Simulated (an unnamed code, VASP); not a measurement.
## Cross-check of Bi (Bismuth) between VASP and the unnamed code

Wanted: the spread between two codes on one cell, functional and k mesh. Of the first pair: The cell is taken from a series of runs on this material, whose earlier steps may have relaxed, scaled, displaced or heated it; both programs get it as it stands.

Method: plane waves, with VASP 6.6.1 beside it; PBEsol, in the unnamed code.

## (1) The structure

Symmetry: R-3m, No. 166, trigonal system. The conventional cell has a = 4.525 Å, b = 4.525 Å, c = 11.654 Å, α = 90.00°, β = 90.00°, γ = 120.00°. Nearest to Bi lie 6 Bi at 3.08 to 3.45 Å.

## (2) the unnamed code: relaxation of cell and atoms, PBEsol

The unnamed code runs on its PAW soft_1 files.

The relaxed volume is the usual yardstick between codes: in a stiff, nearly cubic crystal its relative difference is about their pressure difference at one cell divided by the bulk modulus.

Input file input.yaml:

```yaml
crystal:
  lattice:
    - [2.2625239534, 1.3062688136, 3.8846650256]
    - [-2.2625239534, 1.3062688136, 3.8846650256]
    - [0.0, -2.6125376271, 3.8846650256]
  atoms:
    - { symbol: Bi, position: [0.2367176603, 0.2367176603, 0.2367176603] }
    - { symbol: Bi, position: [0.7632823397, 0.7632823397, 0.7632823397] }
kpoints:
  mp_grid: { grid: [12, 12, 12] }
hamiltonian:
  xc: pbesol
  pseudopotentials: { kind: paw, paw: { folder: soft_1 }, xc_functional: pbe }
scf:
  occupations: { method: methfessel_paxton, width: 0.2 }
output:
  forces: true
  stress: true
  eigenvalues: true
relax:
  adjacent_minimum: "off"
  f_tol: 0.001
  max_steps: 60
  cell: { stress_tol: 0.01 }
```

Launch:

```bash
> dft run input.yaml --threads 4 --pin off --max-ram 10240MiB --backend cpu --events-out ev --progress --plain --runs-dir out
```

Numbers of over 12 decimals in the logs are rounded to 6 here.

What it wrote:

```text
Engine: dft, aarch64-unknown-linux-gnu
Pseudopotentials: kind: paw
Pseudopotential: Bi, paw, valence charge 15, recommended cutoff 420 eV (normal), soft_1/Bi.paw
Functional definition: PBEsol
  exchange = pbesol_x
  correlation = pbesol_c
Crystal: 2 atoms, lattice volume = 68.886 Å³
Basis set: ecut = 420 eV, 1333 PW (Γ), exchange–correlation on 64×64×64 points (8 copies of the dense FFT grid, shifted against one another)
Bands: 19, of which v1, the nominal top of the filled ones, is band 15 counted from 1 (14 counted from 0)
Symmetry: 12 space group operations
Space group: R-3m (ITA 166), of the structure as read, at distance tolerance 4.1e-5 Å
k-points: 189 of 1728
Non-local potential: Bi, projectors of the file, l = 0: 2, l = 1: 2, l = 2: 2, l = 3: 1
PAW form: soft (Blöchl's): semilocal exchange-correlation on the pseudo side does not see the compensation charge
PAW frozen core: Bi, regenerated for the run's functional, and the local potential with it (the file was generated under x = pbe(κ = 0.804, μ = 0.219515), c = pbe(β = 0.066725))
PAW one-centre angular grid: Bi, 590 points (default); XC on 64 Gauss nodes
Initial density: superposition of atomic densities (chi_scale 0.1, normalization cell)
Initial wavefunctions: pseudopotential atomic-orbital guess
Functional: x = pbesol(κ = 0.804, μ = 0.123457), c = pbesol(β = 0.046)
SCF iter   1: F=—  HF=-24488.944580 eV  |F-HF|=—  |Δ(HF+E_count)|=         —  Δρ=1.12e-2  dr2=7.28e-2  ethr=3.10e-3  ⟨swp⟩=5.5  Hψ=17316  notcnv=0
preconditioner: auto → Kerker (q_TF=auto, 2.375 Å⁻¹)  [metal: Δε(μ)=0.052 eV  Ē_g=20.217 eV  σ=0.200 eV  W_gap=0.21  n_scr=14 (ndim 8)  ℏωp=24.5 eV  f_vac=0.000  D(μ)=0.22/eV (n_scr^D=0)]
SCF iter   2: F=—  HF=-24488.935473 eV  |F-HF|=—  |Δ(HF+E_count)|=   9.11e-3  S|Δr|=    0.00e0  Δρ=7.19e-3  dr2=3.15e-2  ethr=2.43e-4  ⟨swp⟩=1.0  Hψ=5103  notcnv=0
SCF iter   3: F=—  HF=-24488.931515 eV  |F-HF|=—  |Δ(HF+E_count)|=   3.96e-3  S|Δr|=    0.00e0  Δρ=8.58e-4  dr2=7.44e-4  ethr=1.05e-4  ⟨swp⟩=2.0  Hψ=6430  notcnv=0
SCF iter   4: F=—  HF=-24488.931466 eV  |F-HF|=—  |Δ(HF+E_count)|=   4.94e-5  S|Δr|=    0.00e0  Δρ=3.59e-4  dr2=1.07e-4  ethr=2.48e-6  ⟨swp⟩=2.0  Hψ=6428  notcnv=0
SCF iter   5: F=—  HF=-24488.931451 eV  |F-HF|=—  |Δ(HF+E_count)|=   1.44e-5  S|Δr|=    0.00e0  Δρ=1.36e-4  dr2=2.27e-5  ethr=3.56e-7  ⟨swp⟩=2.0  Hψ=6033  notcnv=0
SCF iter   6: F=—  HF=-24488.931450 eV  |F-HF|=—  |Δ(HF+E_count)|=   1.29e-6  S|Δr|=    0.00e0  Δρ=3.04e-5  dr2=1.07e-6  ethr=7.57e-8  ⟨swp⟩=3.0  Hψ=6436  notcnv=0
SCF iter   7: F=-24488.931450 eV  HF=-24488.931450 eV  |F-HF|=1.15e-8  |Δ(HF+E_count)|=   1.14e-7  S|Δr|=    0.00e0  Δρ=5.77e-6  dr2=4.62e-8  ethr=3.33e-10  ⟨swp⟩=3.0  Hψ=14679  notcnv=0
SCF 1 converged in 7 iterations: F = -24488.931450 eV  dr2 = 4.62e-8
  greatest PAW one-centre occupation: 0.988 electrons in one spin orbital (limit 2), on the Bi atom at site 1 (counted from 0), in its partial waves of l = 2
relax step   1: F+E_penalty+E_count = -24488.93145018 eV  Δ(F+E_penalty+E_count) = +0.000e0 eV  max|allowed force component| = 3.807e-3 eV/Å  Δτ_max = 0.0000 Å  P = -0.005 GPa  Ω = 68.886 Å³  (7 SCF iters, dr2 threshold 1.00e-7 eV, accepted)
[...]
relax step   2: F+E_penalty+E_count = -24488.93145208 eV  Δ(F+E_penalty+E_count) = -1.892e-6 eV  max|allowed force component| = 2.352e-3 eV/Å  Δτ_max = 0.0007 Å  P = +0.010 GPa  Ω = 68.880 Å³  energy of the carried Pulay correction = +4.300e-7 eV  (5 SCF iters, dr2 threshold 9.06e-10 eV, accepted)
[...]
relax step   3: F+E_penalty+E_count = -24488.93145239 eV  Δ(F+E_penalty+E_count) = -3.174e-7 eV  max|allowed force component| = 1.290e-5 eV/Å  Δτ_max = 0.0002 Å  P = +0.000 GPa  Ω = 68.888 Å³  energy of the carried Pulay correction = -1.120e-7 eV  (4 SCF iters, dr2 threshold 4.32e-10 eV, accepted)
[...]
relax step   4: F+E_penalty+E_count = -24488.93145245 eV  Δ(F+E_penalty+E_count) = -5.475e-8 eV  max|allowed force component| = 1.229e-5 eV/Å  Δτ_max = 0.0000 Å  P = +0.000 GPa  Ω = 68.888 Å³  stress off target by 3.51e-4 GPa  SCF on the basis re-selected at this cell (its energy is not comparable with the rows above)  (5 SCF iters)
basis re-selected at this cell: Δ(F+E_penalty+E_count) = -5.475e-8 eV, ΔP = -0.000 GPa vs the last step (what re-selecting the basis moved, of the pressure what is left beyond the Pulay correction that the steps carried, after the strain that the cell walked since its last selection, with what the two solves' SCF thresholds leave and, on support functions, any second-order correction that the steps lacked; it is no m [...]
SCF converged after 5 iterations
Stability not checked: this state was not tested for a lower state beside it, because cold or Methfessel-Paxton smearing, or corrected tetrahedra, fill the levels in a way that the test cannot read (fill_not_monotonic; see scf.lower_state_search)
Free energy (F): -24488.931452 eV
Harris-Foulkes:  -24488.931452 eV  (|F-HF|=3.64e-12)
Internal energy: -24488.933009 eV  (E = F + TS)
E sigma→0 (E₀):  -24488.931841 eV
Entropy (-TS):   0.001556 eV (0.778 meV/atom)
Fermi energy:    9.872618 eV
--- Per-component energies (eV) ---
  E_band       = -212.266959
  E_kinetic    = 508.772777
  E_local      = -2678.543618  (includes V_loc(G=0)·N_el)
  E_nonlocal   = 820.632353
  E_hartree    = 995.144492
  E_xc         = -300.609347
  E_vxc        = -261.639568  (∫ρ·V_xc dr)
  E_paw        = -21019.205523  (= ΣΔE_a)
  E_vpaw       = -591.778273  (= ΣTr[D̂ρ^β])
  E_aug_tail   = 0.000411  (compensation charges beyond the density's cutoff)
  E_ewald      = -2815.304143
  E_core_change = 0.179589  (= ΣΔE_core)
  E_smearing   = 0.001556  (= −TS)
  E_closure    = 0.000000  (closes the sum)
  Σ components = -24488.931452   (vs F -24488.931452, Δ=0.00e0)
--- Forces (eV/Å), atoms counted from 1 ---
  atom   1  Bi     0.00000000     0.00000000     0.00001229
  atom   2  Bi    -0.00000000    -0.00000000    -0.00001229
  max |Σ_I F_I| component: 6.94e-18 eV/Å
--- Stress (GPa, compression-positive) ---
        0.000351      -0.000000      -0.000000
       -0.000000       0.000351       0.000000
       -0.000000       0.000000       0.000335
  P = ⅓ Tr σ = 0.0003 GPa (0.003 kbar)
--- Band table (eV; the first three rows and the last of 189) ---
  k-point 0: bands = [... 11 lower, 2.4711, 8.3742, 8.6428, 8.6428, 12.6113, 12.9299, 12.9299, 15.3799]
  k-point 1: bands = [... 11 lower, 2.3077, 8.4092, 8.6448, 8.6560, 12.4541, 12.5862, 12.7384, 15.0799]
  k-point 2: bands = [... 11 lower, 1.8594, 8.4774, 8.6564, 8.7159, 11.7801, 12.1388, 12.2659, 14.8447]
  k-point 188: bands = [... 11 lower, -0.2621, 9.0307, 9.3480, 9.3480, 10.4134, 10.4134, 10.4560, 17.0925]
--- Relaxed structure (3 steps of the walk, 3 accepted, 1 SCFs on fresh bases) ---
  F+E_penalty+E_count = -24488.93145245 eV   max|allowed force component| = 1.229e-5 eV/Å   (the final SCF, on the basis selected at the relaxed cell)
  cell:  # Å, volume = 68.8876 Å³
    - [2.262771, 1.306412, 3.883908]
    - [-2.262771, 1.306412, 3.883908]
    - [0, -2.612823, 3.883908]
  atoms:
    - { symbol: Bi, position: [0.236679, 0.236679, 0.236679] }
    - { symbol: Bi, position: [0.763321, 0.763321, 0.763321] }
```

The job ended after 13 s (4 threads of Arm Neoverse V1, shared host; peak memory 0.51 GiB).

The column dr2 measures how far the density is from self-consistency, as an energy; F and HF (Harris–Foulkes) agree once it is small.

## (3) VASP: relaxation of cell and atoms, PBEsol

The same cell, functional, mesh and smearing now go to VASP, with its own data sets.

Lines of VASP's logs that name or quote its potential files are left out.

Input file INCAR:

```
SYSTEM = Bi
PREC = Accurate
ENCUT = 500
EDIFF = 1E-07
NELM = 120
ISMEAR = 1
SIGMA = 0.2
LREAL = .FALSE.
ALGO = Normal
GGA = PS
NBANDS = 21
LORBIT = 11
LWAVE = .FALSE.
LCHARG = .FALSE.
ISIF = 3
IBRION = 2
NSW = 80
EDIFFG = -0.005
LASPH = .TRUE.
GGA_COMPAT = .FALSE.
NELMIN = 4
KPAR = 2
```

Input file POSCAR:

```
Bi
1.0
    2.2625240000      1.3062690000      3.8846650000
   -2.2625240000      1.3062690000      3.8846650000
    0.0000000000     -2.6125380000      3.8846650000
Bi
2
Direct
    0.2367176234      0.2367176234      0.2367176234
    0.7632823766      0.7632823766      0.7632823766
```

Input file KPOINTS:

```
Automatic mesh
0
Gamma
12 12 12
0 0 0
```

The projector-augmented-wave data sets are Bi_d (PBE family, release 64).

Launch:

```bash
> mpirun -np 2 vasp_std
```

What it wrote:

```text
[banner, memory and clock lines left out]
running    2 mpi-ranks, on    1 nodes
 distrk:  each k-point on    1 cores,    2 groups
 distr:  one band on    1 cores,    1 groups

 POSCAR found type information on POSCAR Bi
 POSCAR found :  1 types and       2 ions
|                                                                             |
|               ----> ADVICE to this user running VASP <----                  |
|                                                                             |
|     You enforced a specific xc type in the INCAR file but a different       |
|     [... a line on the potential file left out ...]
|     I HOPE YOU KNOW WHAT YOU ARE DOING!                                     |
|                                                                             |

 LDA part: xc-table for (Slater+PW92), standard interpolation
 POSCAR, INCAR and KPOINTS ok, starting setup
 FFT: planning ... GRIDC
 FFT: planning ... GRID_SOFT
 FFT: planning ... GRID
 WAVECAR not read
 entering main loop
       N       E                     dE             d eps       ncg     rms          rms(c)
DAV:   1     0.297764495042E+03    0.29776E+03   -0.16078E+04  7946   0.169E+03
DAV:   2     0.161220705566E+02   -0.28164E+03   -0.27555E+03  8023   0.437E+02
DAV:   3    -0.776304742167E+01   -0.23885E+02   -0.23570E+02  9386   0.145E+02
DAV:   4    -0.858228252882E+01   -0.81924E+00   -0.81871E+00  9458   0.295E+01
DAV:   5    -0.862028928155E+01   -0.38007E-01   -0.38006E-01 11179   0.567E+00    0.105E+00
DAV:   6    -0.860922655087E+01    0.11063E-01   -0.21293E-02 10280   0.166E+00    0.612E-01
DAV:   7    -0.860487172903E+01    0.43548E-02   -0.13578E-02 10126   0.140E+00    0.118E-01
DAV:   8    -0.860482744415E+01    0.44285E-04   -0.15698E-03  9184   0.505E-01    0.159E-02
DAV:   9    -0.860483146320E+01   -0.40191E-05   -0.72289E-05 11689   0.849E-02    0.861E-03
DAV:  10    -0.860483106082E+01    0.40239E-06   -0.37603E-06  9817   0.154E-02    0.153E-03
DAV:  11    -0.860483118020E+01   -0.11938E-06   -0.28339E-07  7699   0.425E-03    0.721E-04
DAV:  12    -0.860483111934E+01    0.60858E-07   -0.63956E-08  5889   0.280E-03
   1 F= -.86048311E+01 E0= -.86053552E+01  d E =-.860483E+01
[...]
2 F= -.86048527E+01 E0= -.86053738E+01  d E =-.216004E-04
[...]
3 F= -.86048585E+01 E0= -.86053805E+01  d E =-.274020E-04
 curvature:  -0.30 expect dE=-0.123E-05 dE for cont linesearch -0.913E-09
 trial: gam= 0.04750 g(F)=  0.313E-05 g(S)=  0.912E-06 ort = 0.475E-06 (trialstep = 0.939E+00)
 search vector abs. value=  0.426E-05
 bond charge predicted
       N       E                     dE             d eps       ncg     rms          rms(c)
DAV:   1    -0.860486946507E+01   -0.10863E-04   -0.12519E-03 11770   0.273E-01    0.153E-02
DAV:   2    -0.860486354883E+01    0.59162E-05   -0.25172E-05  9600   0.691E-02    0.768E-03
DAV:   3    -0.860486158942E+01    0.19594E-05   -0.78446E-06 10818   0.404E-02    0.176E-03
DAV:   4    -0.860486185148E+01   -0.26206E-06   -0.10882E-06  8553   0.116E-02    0.654E-04
DAV:   5    -0.860486192014E+01   -0.68659E-07   -0.30613E-08  4359   0.288E-03
   4 F= -.86048619E+01 E0= -.86053852E+01  d E =-.339879E-05
 ZBRENT: can't locate minimum, use default step
 trial-energy change:   -0.000003  1 .order   -0.000004   -0.000004   -0.000003
 step:   3.7558(harm=  6.9814)  dis= 0.00102  next Energy=    -8.604873 (dE=-0.142E-04)
 reached required accuracy - stopping structural energy minimisation
```

From OUTCAR (step 3):

```text
ion  position               nearest neighbor table
   1  0.237  0.237  0.237-   2 3.08   2 3.08   2 3.08   2 3.45   2 3.45   2 3.45
   2  0.763  0.763  0.763-   1 3.08   1 3.08   1 3.08   1 3.45   1 3.45   1 3.45

  LATTYP: Found a trigonal (rhomboedric) cell.
 ALAT       =     4.6814501720
 COS(alpha) =     0.5328507652

 Subroutine GETGRP returns: Found 12 space group operations
 (whereof 12 operations were pure point group operations)

The static configuration has the point symmetry D_3d.

 Found    189 irreducible k-points:

   k-points           NKPTS =    189   k-points in BZ     NKDIM =    189   number of bands    NBANDS=     21

   dimension x,y,z NGX =    36 NGY =   36 NGZ =   36
   dimension x,y,z NGXF=    72 NGYF=   72 NGZF=   72

   ENCUT  =  500.0 eV  36.75 Ry    6.06 a.u.   8.54  8.54  8.54*2*pi/ulx,y,z

   NELECT =      30.0000    total number of electrons

 k-points in reciprocal lattice and weights: Automatic mesh
   0.00000000  0.00000000  0.00000000       0.001
   0.08333333  0.00000000 -0.00000000       0.003
   0.16666667  0.00000000  0.00000000       0.003
   0.25000000  0.00000000 -0.00000000       0.003
   0.33333333  0.00000000  0.00000000       0.003
   0.41666667  0.00000000 -0.00000000       0.003
   0.50000000  0.00000000 -0.00000000       0.002
   0.08333333  0.08333333  0.00000000       0.003
   0.16666667  0.08333333 -0.00000000       0.007
[...]
-0.41666667  0.50000000  0.41666667       0.003
   0.50000000  0.50000000  0.50000000       0.001

 average (electrostatic) potential at core
       1-104.1181       2-104.1181

 E-fermi :   6.4153

 k-point     1 :       0.0000    0.0000    0.0000
  band No.  band energies     occupation
    ...
     11      -6.7866      2.00000
     12      -0.9821      2.00000
     13       4.9096      2.00000
     14       5.1806      2.00000
     15       5.1806      2.00000
     16       9.1535     -0.00000
     17       9.4730     -0.00000
     18       9.4730     -0.00000
     19      11.9258      0.00000
     20      12.1014      0.00000
    ...

 k-point     2 :       0.0833    0.0000   -0.0000
  band No.  band energies     occupation
    ...
     11      -6.7198      2.00000
     12      -1.1463      2.00000
     13       4.9448      2.00000
     14       5.1826      2.00000
     15       5.1943      2.00000
     16       8.9967     -0.00000
     17       9.1289     -0.00000
     18       9.2812     -0.00000
     19      11.6243      0.00000
     20      11.8993      0.00000
    ...

 k-point     3 :       0.1667    0.0000    0.0000
  band No.  band energies     occupation
    ...
     11      -6.5209      2.00000
     12      -1.5967      2.00000
     13       5.0138      2.00000
     14       5.1944      2.00000
     15       5.2552      2.00000
     16       8.3233     -0.00000
     17       8.6800     -0.00000
     18       8.8079     -0.00000
     19      11.3884      0.00000
     20      12.0646      0.00000
    ...

  Total        0.0016307      0.0016307     -0.0064255      0.0000000      0.0000000      0.0000000
  in kB        0.0379941      0.0379941     -0.1497058      0.0000000      0.0000000      0.0000000
  external PRESSURE =      -0.0245726 kB  Pullay stress =       0.0000000 kB

  energy-cutoff  :      500.00
  volume of cell :       68.77
      direct lattice vectors                 reciprocal lattice vectors
     2.261402902  1.305621734  3.881780297     0.221101688  0.127653104  0.085871252
    -2.261402902  1.305621734  3.881780297    -0.221101688  0.127653104  0.085871252
     0.000000000 -2.611243467  3.881780297     0.000000000 -0.255306208  0.085871252

 POSITION                                       TOTAL-FORCE (eV/Angst)
 -----------------------------------------------------------------------------------
      0.00000      0.00000      2.75688         0.000000      0.000000      0.004378
      0.00000      0.00000      8.88846         0.000000      0.000000     -0.004378
 -----------------------------------------------------------------------------------
    total drift:                               -0.000000     -0.000000      0.000000

  FREE ENERGIE OF THE ION-ELECTRON SYSTEM (eV)
  ---------------------------------------------------
  free  energy   TOTEN  =        -8.6048619201 eV

  energy  without entropy=       -8.6064318116  energy(sigma->0) =       -8.60538522

 reached required accuracy - stopping structural energy minimisation

 total charge
# of ion       s       p       d       tot
------------------------------------------
    1        1.525   1.356   9.915  12.796
    2        1.525   1.356   9.915  12.796
--------------------------------------------------
tot          3.050   2.712  19.829  25.592

[... 3 further parts left out ...]
```

CONTCAR:

```
Bi
   1.00000000000000
     2.2614029021819517    1.3056217336357638    3.8817802974916717
    -2.2614029021819517    1.3056217336357638    3.8817802974916717
     0.0000000000000000   -2.6112434672715277    3.8817802974916717
  Bi
     2
Direct
     0.2367369794814443    0.2367369794814443    0.2367369794814443
     0.7632630205185558    0.7632630205185558    0.7632630205185558
```

The PAW data sets were made with PBE, which is usual practice but a small mismatch for other functionals. The run keeps the 12 symmetry operations of its start, so it cannot find a distortion of lower symmetry.

## (4) Comparison

Known differences besides the potentials themselves: the cutoff is 420 eV in the unnamed code and 500 eV in VASP; the unnamed code makes its cores anew for this functional, VASP keeps those of its PBE data sets; the unnamed code adds a Pulay correction to the stress that steers its cell, VASP none. Total energies have different zeros and are not compared.

The two programs side by side:

| quantity | unnamed code | VASP | difference |
| --- | --- | --- | --- |
| volume (Å³) | 68.89 | 68.77 | +0.18 % |
| edge a after relaxation, in the typed setting (Å) | 4.681 | 4.678 | +0.06 % |

## (5) the unnamed code: relaxation, PBEsol

The two programs are compared at the cell with which this relaxation starts, whose forces are those of its first step.

The structure compared here is the start of the unnamed-code relaxation; VASP solves that cell, so the two are compared at the walk's first step.

input.yaml, the sections that differ from step 2:

```yaml
crystal:
  lattice:
    - [2.1722603515, 1.2541550987, 4.0400292894]
    - [-2.1722603515, 1.2541550987, 4.0400292894]
    - [0.0, -2.5083101974, 4.0400292894]
  atoms:
    - { symbol: Bi, position: [0.2366546644, 0.2366546644, 0.2366546644] }
    - { symbol: Bi, position: [0.7633453356, 0.7633453356, 0.7633453356] }
  conventional_axes: [[1, -1, 0], [0, 1, -1], [1, 1, 1]]
relax:
  adjacent_minimum: "off"
  f_tol: 0.001
  max_steps: 60
  cell: { stress_tol: 0.01, fix: [a, b, gamma] }
# kpoints, hamiltonian, scf, output: as in step 2
```

Launch:

```bash
> dft run input.yaml --threads 4 --pin off --max-ram 10240MiB --backend cpu --events-out ev --progress --plain --runs-dir out
```

What it wrote:

```text
[...]
Crystal: 2 atoms, lattice volume = 66.039 Å³
Basis set: ecut = 420 eV, 1279 PW (Γ), exchange–correlation on 64×64×64 points (8 copies of the dense FFT grid, shifted against one another)
Bands: 19, of which v1, the nominal top of the filled ones, is band 15 counted from 1 (14 counted from 0)
Symmetry: 12 space group operations
[...]
k-points: 189 of 1728
[...]
k-point 188: bands = [... 11 lower, -0.0055, 10.0025, 10.1526, 10.1526, 11.2770, 11.2770, 11.3200, 17.1749]
--- Relaxed structure (5 steps of the walk, 5 accepted, 1 SCFs on fresh bases) ---
[...]
cell:  # Å, volume = 66.9975 Å³
    - [2.172260, 1.254155, 4.098680]
    - [-2.172260, 1.254155, 4.098680]
    - [0, -2.508310, 4.098680]
  atoms:
    - { symbol: Bi, position: [0.236937, 0.236937, 0.236937] }
    - { symbol: Bi, position: [0.763063, 0.763063, 0.763063] }
[key lines of the parts left out:]
SCF converged after 6 iterations
Free energy (F): -24488.883138 eV
Fermi energy:    10.374865 eV
P = ⅓ Tr σ = 1.6601 GPa (16.601 kbar)
```

It took 23 s on 4 threads of Arm Neoverse V1, shared host; peak memory 0.52 GiB.

(Continued in part 2 of 2.)

[Lines on the potential files, build, host, timing and source positions are cut from VASP's logs without a mark.]

[Logs are printed without paths, hosts, clocks, repeated set-up lines and the standing remarks that a program may print on its own settings, such as how far it seeks lower states.]

[Hosts, paths, dates, database ids (printed as entryN), source tags and the programs' standing remarks are cut or masked in the printed files.]

[VASP runs that did not converge can be left out without a line of their own.]
